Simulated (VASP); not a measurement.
# TaGa3 (I4/mmm) in VASP: further runs

TaGa3 is run at these levels: PBEsol; tasks: single point.

All numbers are computed with VASP 6.6.1; they aren't measurements. Logs are shortened: lines on timing, memory, paths and dates and some standing lists are left out, and cuts for length are marked.

**1. The cell of the first run**

The structure is tetragonal, space group I4/mmm (No. 139). Conventional cell: a = 3.720 Å, b = 3.720 Å, c = 8.704 Å, α = 90.00°, β = 90.00°, γ = 90.00°. Ta (site symmetry 4/mmm) has 12 Ga at 2.63 to 2.86 Å within 3.5 Å. Within 3.5 Å of Ga (site symmetry -4m2) lie 8 Ga at 2.63 to 2.86 Å and 4 Ta at 2.86 Å. Ga (site symmetry 4/mmm) has 4 Ta at 2.63 Å and 8 Ga at 2.86 Å within 3.5 Å.

**2. Single point, PBEsol (equal xx and yy strain of -2 %)**

INCAR

```
PREC = Accurate
ENCUT = 520
EDIFF = 1E-7
ISMEAR = -1
SIGMA = 0.05
LREAL = False
LASPH = True
NELM = 80
ALGO = Normal
ISIF = 2
LWAVE = False
LCHARG = False
GGA = PS
NBANDS = 33
```

KPOINTS

```
regular mesh
0
Gamma
  14 14 14
```

POSCAR

```
TaGa3
1.0
   -1.8600400000      1.8600400000      4.3520000000
    1.8600400000     -1.8600400000      4.3520000000
    1.8600400000      1.8600400000     -4.3520000000
Ta Ga
1 3
Direct
    0.0000000000      0.0000000000      0.0000000000
    0.7500000000      0.2500000000      0.5000000000
    0.2500000000      0.7500000000      0.5000000000
    0.5000000000      0.5000000000      0.0000000000
```

Potentials or basis: VASP PAW PBE potentials, release 64 (Ta_pv, Ga_d).

Command:

```console
cat potpaw_PBE.64/Ta_pv/POTCAR potpaw_PBE.64/Ga_d/POTCAR > POTCAR
mpirun -np 1 vasp_std > vasp.out
```

OUTCAR:

```text
PREC = Accurate
   ENCUT = 520
   EDIFF = 1E-7
   ISMEAR = -1
   LREAL = False
   LASPH = True
   NELM = 80
   ISIF = 2
   GGA = PS

 ion  position               nearest neighbor table
   1  0.000  0.000  0.000-   4 2.63   4 2.63   4 2.63   4 2.63   3 2.86   2 2.86   3 2.86   2 2.86
                             2 2.86   2 2.86   3 2.86   3 2.86
   2  0.750  0.250  0.500-   3 2.63   3 2.63   3 2.63   3 2.63   4 2.86   1 2.86   4 2.86   1 2.86
                             4 2.86   4 2.86   1 2.86   1 2.86
   3  0.250  0.750  0.500-   2 2.63   2 2.63   2 2.63   2 2.63   4 2.86   1 2.86   4 2.86   1 2.86
                             1 2.86   1 2.86   4 2.86   4 2.86
   4  0.500  0.500  0.000-   1 2.63   1 2.63   1 2.63   1 2.63   3 2.86   2 2.86   3 2.86   2 2.86
                             3 2.86   3 2.86   2 2.86   2 2.86

  LATTYP: Found a body centered tetragonal cell.
 ALAT       =     3.7200800000
 C/A-ratio  =     2.3397346294

  Lattice vectors:

 A1 = (  -1.8600400000,   1.8600400000,   4.3520000000)
 A2 = (   1.8600400000,  -1.8600400000,   4.3520000000)
 A3 = (   1.8600400000,   1.8600400000,  -4.3520000000)

Analysis of symmetry for initial positions (statically):
=====================================================================
 Subroutine PRICEL returns:
 Original cell was already a primitive cell.

 Routine SETGRP: Setting up the symmetry group for a
 body centered tetragonal supercell.

 Subroutine GETGRP returns: Found 16 space group operations
 (whereof 16 operations were pure point group operations)
 out of a pool of 16 trial point group operations.

The static configuration has the point symmetry D_4h.

Analysis of symmetry for dynamics (positions and initial velocities):
=====================================================================
 Subroutine PRICEL returns:
 Original cell was already a primitive cell.

 Routine SETGRP: Setting up the symmetry group for a
 body centered tetragonal supercell.

 Subroutine GETGRP returns: Found 16 space group operations
 (whereof 16 operations were pure point group operations)
 out of a pool of 16 trial point group operations.

The dynamic configuration has the point symmetry D_4h.

 Subroutine INISYM returns: Found 16 space group operations
 (whereof 16 operations are pure point group operations),
 and found     1 'primitive' translations

----------------------------------------------------------------------------------------

                                     Primitive cell

  volume of cell :      60.2273

  direct lattice vectors                    reciprocal lattice vectors
    -1.860040000  1.860040000  4.352000000     0.000000000  0.268811423  0.114889706
     1.860040000 -1.860040000  4.352000000     0.268811423  0.000000000  0.114889706
     1.860040000  1.860040000 -4.352000000     0.268811423  0.268811423  0.000000000

  length of vectors
     5.085214017  5.085214017  5.085214017     0.292334100  0.292334100  0.380156761

  position of ions in fractional coordinates (direct lattice)
     0.000000000  0.000000000  0.000000000
     0.750000000  0.250000000  0.500000000
     0.250000000  0.750000000  0.500000000
     0.500000000  0.500000000  0.000000000

  ion indices of the primitive-cell ions
   primitive index   ion index
                 1           1
                 2           2
                 3           3
                 4           4

----------------------------------------------------------------------------------------

 KPOINTS: regular mesh

Automatic generation of k-mesh.
 Grid dimensions read from file:
 generate k-points for:   14   14   14

 Generating k-lattice:

  Cartesian coordinates                     Fractional coordinates (reciprocal lattice)
     0.000000000  0.019200816  0.008206408     0.071428571  0.000000000  0.000000000
     0.019200816  0.000000000  0.008206408     0.000000000  0.071428571  0.000000000
     0.019200816  0.019200816  0.000000000     0.000000000  0.000000000  0.071428571

  Length of vectors
     0.020881007  0.020881007  0.027154054

  Shift w.r.t. Gamma in fractional coordinates (k-lattice)
     0.000000000  0.000000000  0.000000000

 Subroutine IBZKPT returns following result:
 ===========================================

 Found    244 irreducible k-points:

 Following reciprocal coordinates:
            Coordinates               Weight
  0.000000  0.000000  0.000000      1.000000
  0.071429  0.000000  0.000000      8.000000
  0.142857 -0.000000  0.000000      8.000000
  0.214286 -0.000000  0.000000      8.000000
  0.285714  0.000000  0.000000      8.000000
  0.357143  0.000000 -0.000000      8.000000
[... 16 lines left out ...]
  0.214286  0.142857  0.000000     16.000000
  0.285714  0.142857  0.000000     16.000000
 [... further k-points ...]
   k-points           NKPTS =    244   k-points in BZ     NKDIM =    244   number of bands    NBANDS=     33
   number of dos      NEDOS =    301   number of ions     NIONS =      4
   total plane-waves  NPLWV =  64000
   dimension x,y,z NGX =    40 NGY =   40 NGZ =   40
   dimension x,y,z NGXF=    80 NGYF=   80 NGZF=   80
   ions per type =               1   3
   NGX,Y,Z   is equivalent  to a cutoff of  13.08, 13.08, 13.08 a.u.
   NGXF,Y,Z  is equivalent  to a cutoff of  26.15, 26.15, 26.15 a.u.
 SYSTEM =  unknown system
   PREC   = accura    normal or accurate (medium, high low for compatibility)
   ISTART =      0    job   : 0-new  1-cont  2-samecut
   ICHARG =      2    charge: 1-file 2-atom 10-const
   ISPIN  =      1    spin polarized calculation?
   LNONCOLLINEAR =      F non collinear calculations
   LSORBIT =      F    spin-orbit coupling
   LASPH  =      T    aspherical Exc in radial PAW
   ENCUT  =  520.0 eV  38.22 Ry    6.18 a.u.   9.46  9.46  9.46*2*pi/ulx,y,z
   NELM   =     80;   NELMIN=  2; NELMDL= -5     # of ELM steps
   EDIFF  = 0.1E-06   stopping-criterion for ELM
   LREAL  =      F    real-space projection
   EDIFFG = 0.1E-05   stopping-criterion for IOM
   NSW    =      0    number of steps for IOM
   IBRION =     -1    ionic relax: 0-MD 1-quasi-New 2-CG
   NFREE  =      0    steps in history (QN), initial steepest desc. (CG)
   ISIF   =      2    stress and relaxation
   ISYM   =      2    0-nonsym 1-usesym 2-fastsym
   POTIM  = 0.5000    time-step for ionic-motion
   TEBEG  =    0.0;   TEEND  =   0.0 temperature during run
   PSTRESS=    0.0 pullay stress
   NELECT =      50.0000    total number of electrons
   NUPDOWN=      -1.0000    fix difference up-down
   EMIN   =  10.00;   EMAX   =-10.00  energy-range for DOS
   EFERMI =   0.00;   METHOD = LEGACY
   ISMEAR =    -1;   SIGMA  =   0.05  broadening in eV -4-tet -1-fermi 0-gaus
   EFERMI_NEDOS =   21; number of points for ismear=-14 and -15
   IALGO  =     38    algorithm
   IMIX   =      4    mixing-type and parameters
     AMIX     =   0.40;   BMIX     =  1.00
     AMIX_MAG =   1.60;   BMIX_MAG =  1.00
  volume/ion in A,a.u.               =      15.06       101.61
  Fermi-wavevector in a.u.,A,eV,Ry     =   1.538628  2.907586 32.210115  2.367377
  Thomas-Fermi vector in A             =   2.644970
   LORBIT       =      0    0 simple, 1 ext, 2 COOP (PROOUT), +10 PAW based schemes
   GGA     = PS    functional components
   LHFCALC =     F    Hartree Fock is set to
   AEXX    =    0.0000 exact exchange contribution
   IVDW    =     0    specifies the selected vdW correction
   LEPSILON=     F    determine dielectric tensor
   LRPA    =     F    only Hartree local field effects (RPA)
 non-spin polarized calculation
  energy-cutoff  :      520.00
  volume of cell :       60.23
 maximum number of plane-waves:      1641
 NGX is ok and might be reduce to    40
   NGX = 19   NGY = 19   NGZ = 19

 number of electron      50.0000007 magnetization

 Free energy of the ion-electron system (eV)
  ---------------------------------------------------
  ext. energy  EPLUGINS =         0.00000000
  ---------------------------------------------------
  free energy    TOTEN  =       -23.47972352 eV

  energy without entropy =      -23.47313125  energy(sigma->0) =      -23.47642738

 E-fermi :   8.0821     XC(G=0): -12.7094

 val. band max:        8.0540071712   @ k =   0.5000   0.5000   0.3571
 cond. band min:       8.0893210570   @ k =  -0.3571   0.5000   0.3571
 fundamental gap:      0.0353138858
 Fermi energy:         8.0820897232

 k-point     1 :       0.0000    0.0000    0.0000
  band No.  band energies     occupation
      1     -26.7725      2.00000
      2     -26.7725      2.00000
      3     -26.6058      2.00000
      4      -7.7181      2.00000
      5      -7.5825      2.00000
      6      -7.5721      2.00000
[... 25 lines left out ...]
     32      12.4210      0.00000
     33      13.5532      0.00000

 k-point     2 :       0.0714    0.0000    0.0000
  band No.  band energies     occupation
      1     -26.7762      2.00000
      2     -26.7724      2.00000
      3     -26.6056      2.00000
      4      -7.7091      2.00000
      5      -7.5809      2.00000
      6      -7.5606      2.00000
[... 25 lines left out ...]
     32      12.9397      0.00000
     33      13.9839      0.00000

 k-point     3 :       0.1429   -0.0000    0.0000
  band No.  band energies     occupation
      1     -26.7865      2.00000
      2     -26.7720      2.00000
      3     -26.6050      2.00000
      4      -7.6826      2.00000
      5      -7.5719      2.00000
      6      -7.5331      2.00000
[... 25 lines left out ...]
     32      13.5975      0.00000
     33      14.9223      0.00000

 k-point     4 :       0.2143   -0.0000    0.0000
  band No.  band energies     occupation
      1     -26.8014      2.00000
      2     -26.7715      2.00000
      3     -26.6043      2.00000
      4      -7.6396      2.00000
      5      -7.5578      2.00000
      6      -7.4945      2.00000
[... 673 lines left out ...]
     32      13.3914      0.00000
     33      15.2180      0.00000

 k-point    23 :       0.2143    0.1429    0.0000
  band No.  band energies     occupation
      1     -26.8004      2.00000
      2     -26.7845      2.00000
      3     -26.6039      2.00000
      4      -7.6324      2.00000
      5      -7.5617      2.00000
      6      -7.4811      2.00000
[... 25 lines left out ...]
     32      13.6920      0.00000
     33      14.8999      0.00000

 k-point    24 :       0.2857    0.1429    0.0000
  band No.  band energies     occupation
      1     -26.8163      2.00000
      2     -26.7836      2.00000
      3     -26.6029      2.00000
      4      -7.5932      2.00000
      5      -7.5520      2.00000
      6      -7.4853      2.00000
[... 25 lines left out ...]
     32      14.2642      0.00000
     33      14.6997      0.00000

 [... further k-points ...]
[... 5 lines left out ...]
  --------------------------------------------------------------------------------------
  -------------------------------------------------------------------------------------
  Total        2.1247410      2.1247410      0.0155428      0.0000000     -0.0000000      0.0000000
  in kB       56.5227304     56.5227304      0.4134734      0.0000000     -0.0000000      0.0000000
  external PRESSURE =      37.8196448 kB  Pullay stress =       0.0000000 kB

 VOLUME and BASIS-vectors are now :
 -----------------------------------------------------------------------------
  energy-cutoff  :      520.00
  volume of cell :       60.23
      direct lattice vectors                 reciprocal lattice vectors
    -1.860040000  1.860040000  4.352000000     0.000000000  0.268811423  0.114889706
     1.860040000 -1.860040000  4.352000000     0.268811423  0.000000000  0.114889706
     1.860040000  1.860040000 -4.352000000     0.268811423  0.268811423  0.000000000

 POSITION                                       TOTAL-FORCE (eV/Angst)
 -----------------------------------------------------------------------------------
      0.00000      0.00000      0.00000         0.000000     -0.000000     -0.000000
     -0.00000      1.86004      2.17600        -0.000000     -0.000000      0.000000
      1.86004     -0.00000      2.17600        -0.000000      0.000000     -0.000000
      0.00000      0.00000      4.35200         0.000000     -0.000000     -0.000000
 -----------------------------------------------------------------------------------
    total drift:                               -0.000000     -0.000000      0.000000

  FREE ENERGIE OF THE ION-ELECTRON SYSTEM (eV)
  ---------------------------------------------------
  free  energy   TOTEN  =       -23.4797235151 eV

  energy  without entropy=      -23.4731312523  energy(sigma->0) =      -23.47642738
```

Run time: 9.6 min. Hardware: 1 thread of Intel Xeon Platinum 8488C (Sapphire Rapids), shared host; peak memory 0.54 GiB.

What came out:

```
Free energy            : -23.4797 eV
Pressure               : 3.8 GPa
Band gap on the k mesh : zero (bands 25 and 26 overlap by 0.80 eV)
```

Levels at points of the mesh, in eV from the Fermi level:
```csv
k point,band 22,band 23,band 24,band 25,band 26,band 27,band 28,band 29
"(0.00, 0.00, 0.00)",-3.02,-2.61,-2.61,-0.19,0.59,1.46,1.46,3.35
"(0.50, 0.00, 0.00)",-4.88,-2.81,-1.84,-0.47,1.31,2.17,2.34,2.95
"(0.50, 0.50, 0.00)",-5.06,-4.09,-3.73,-2.70,1.69,1.71,1.85,2.71
"(0.50, 0.50, 0.50)",-1.92,-1.92,-1.54,0.13,0.13,0.62,3.36,3.94
```

Caveat: the cell differs from its parent crystal (equal xx and yy strain of -2 %); the stress differs along the axes, from 0 to 6 GPa; the PAW data sets were made with another functional, which shifts forces and pressure a little; spin-orbit coupling is left out, which moves the levels of the heavy elements.

**3. Single point, PBEsol (equal xx and yy strain of -1 %)**

INCAR

```
ALGO = Normal
EDIFF = 1E-6
ENCUT = 520
GGA = PS
ISIF = 2
ISMEAR = -1
LASPH = True
LCHARG = False
LREAL = False
LWAVE = False
NBANDS = 33
NELM = 80
PREC = Accurate
SIGMA = 0.05
```

KPOINTS

```
k-points
0
Gamma
  14 14 14
```

POSCAR

```
TaGa3
1.0
   -1.8790200000      1.8790200000      4.3520000000
    1.8790200000     -1.8790200000      4.3520000000
    1.8790200000      1.8790200000     -4.3520000000
Ta Ga
1 3
Direct
    0.0000000000      0.0000000000      0.0000000000
    0.7500000000      0.2500000000      0.5000000000
    0.2500000000      0.7500000000      0.5000000000
    0.5000000000      0.5000000000      0.0000000000
```

Potentials or basis: VASP PAW PBE potentials, release 64 (Ta_pv, Ga_d).

Command:

```console
cat potpaw_PBE.64/Ta_pv/POTCAR potpaw_PBE.64/Ga_d/POTCAR > POTCAR
mpirun -np 1 vasp_std > vasp.out
```

Wall time 9.5 min (1 thread of Intel Xeon Platinum 8488C (Sapphire Rapids), shared host); peak memory 0.55 GiB.

It converged, with:

```yaml
Free_energy: -23.5071 eV
Pressure: 0.6 GPa
Band_gap_on_the_k_mesh: zero (bands 25 and 26 overlap by 0.77 eV)
```

Stress tensor (GPa, compression positive):
```
 1.54  0.00  0.00
 0.00  1.54  0.00
 0.00  0.00 -1.27
```

Levels at points of the mesh, in eV from the Fermi level:
| k point | band 21 | band 22 | band 23 | band 24 | band 25 | band 26 | band 27 | band 28 | band 29 | band 30 |
| --- | --- | --- | --- | --- | --- | --- | --- | --- | --- | --- |
| (0.00, 0.00, 0.00) | -3.99 | -2.95 | -2.57 | -2.57 | -0.33 | 0.55 | 1.39 | 1.39 | 3.31 | 3.76 |
| (0.50, 0.00, 0.00) | -5.56 | -4.80 | -2.75 | -1.73 | -0.47 | 1.23 | 2.11 | 2.26 | 2.91 | 3.67 |
| (0.50, 0.50, 0.00) | -6.47 | -4.93 | -3.99 | -3.70 | -2.60 | 1.58 | 1.73 | 1.77 | 2.76 | 3.27 |
| (0.50, 0.50, 0.50) | -3.67 | -1.92 | -1.92 | -1.46 | 0.13 | 0.13 | 0.59 | 3.23 | 3.85 | 4.52 |

Caveat: the cell differs from its parent crystal (equal xx and yy strain of -1 %); the PAW data sets were made with another functional, which shifts forces and pressure a little; spin-orbit coupling is left out, which moves the levels of the heavy elements.

The gap in the log of VASP goes by the Fermi energy; the results here count the filled bands.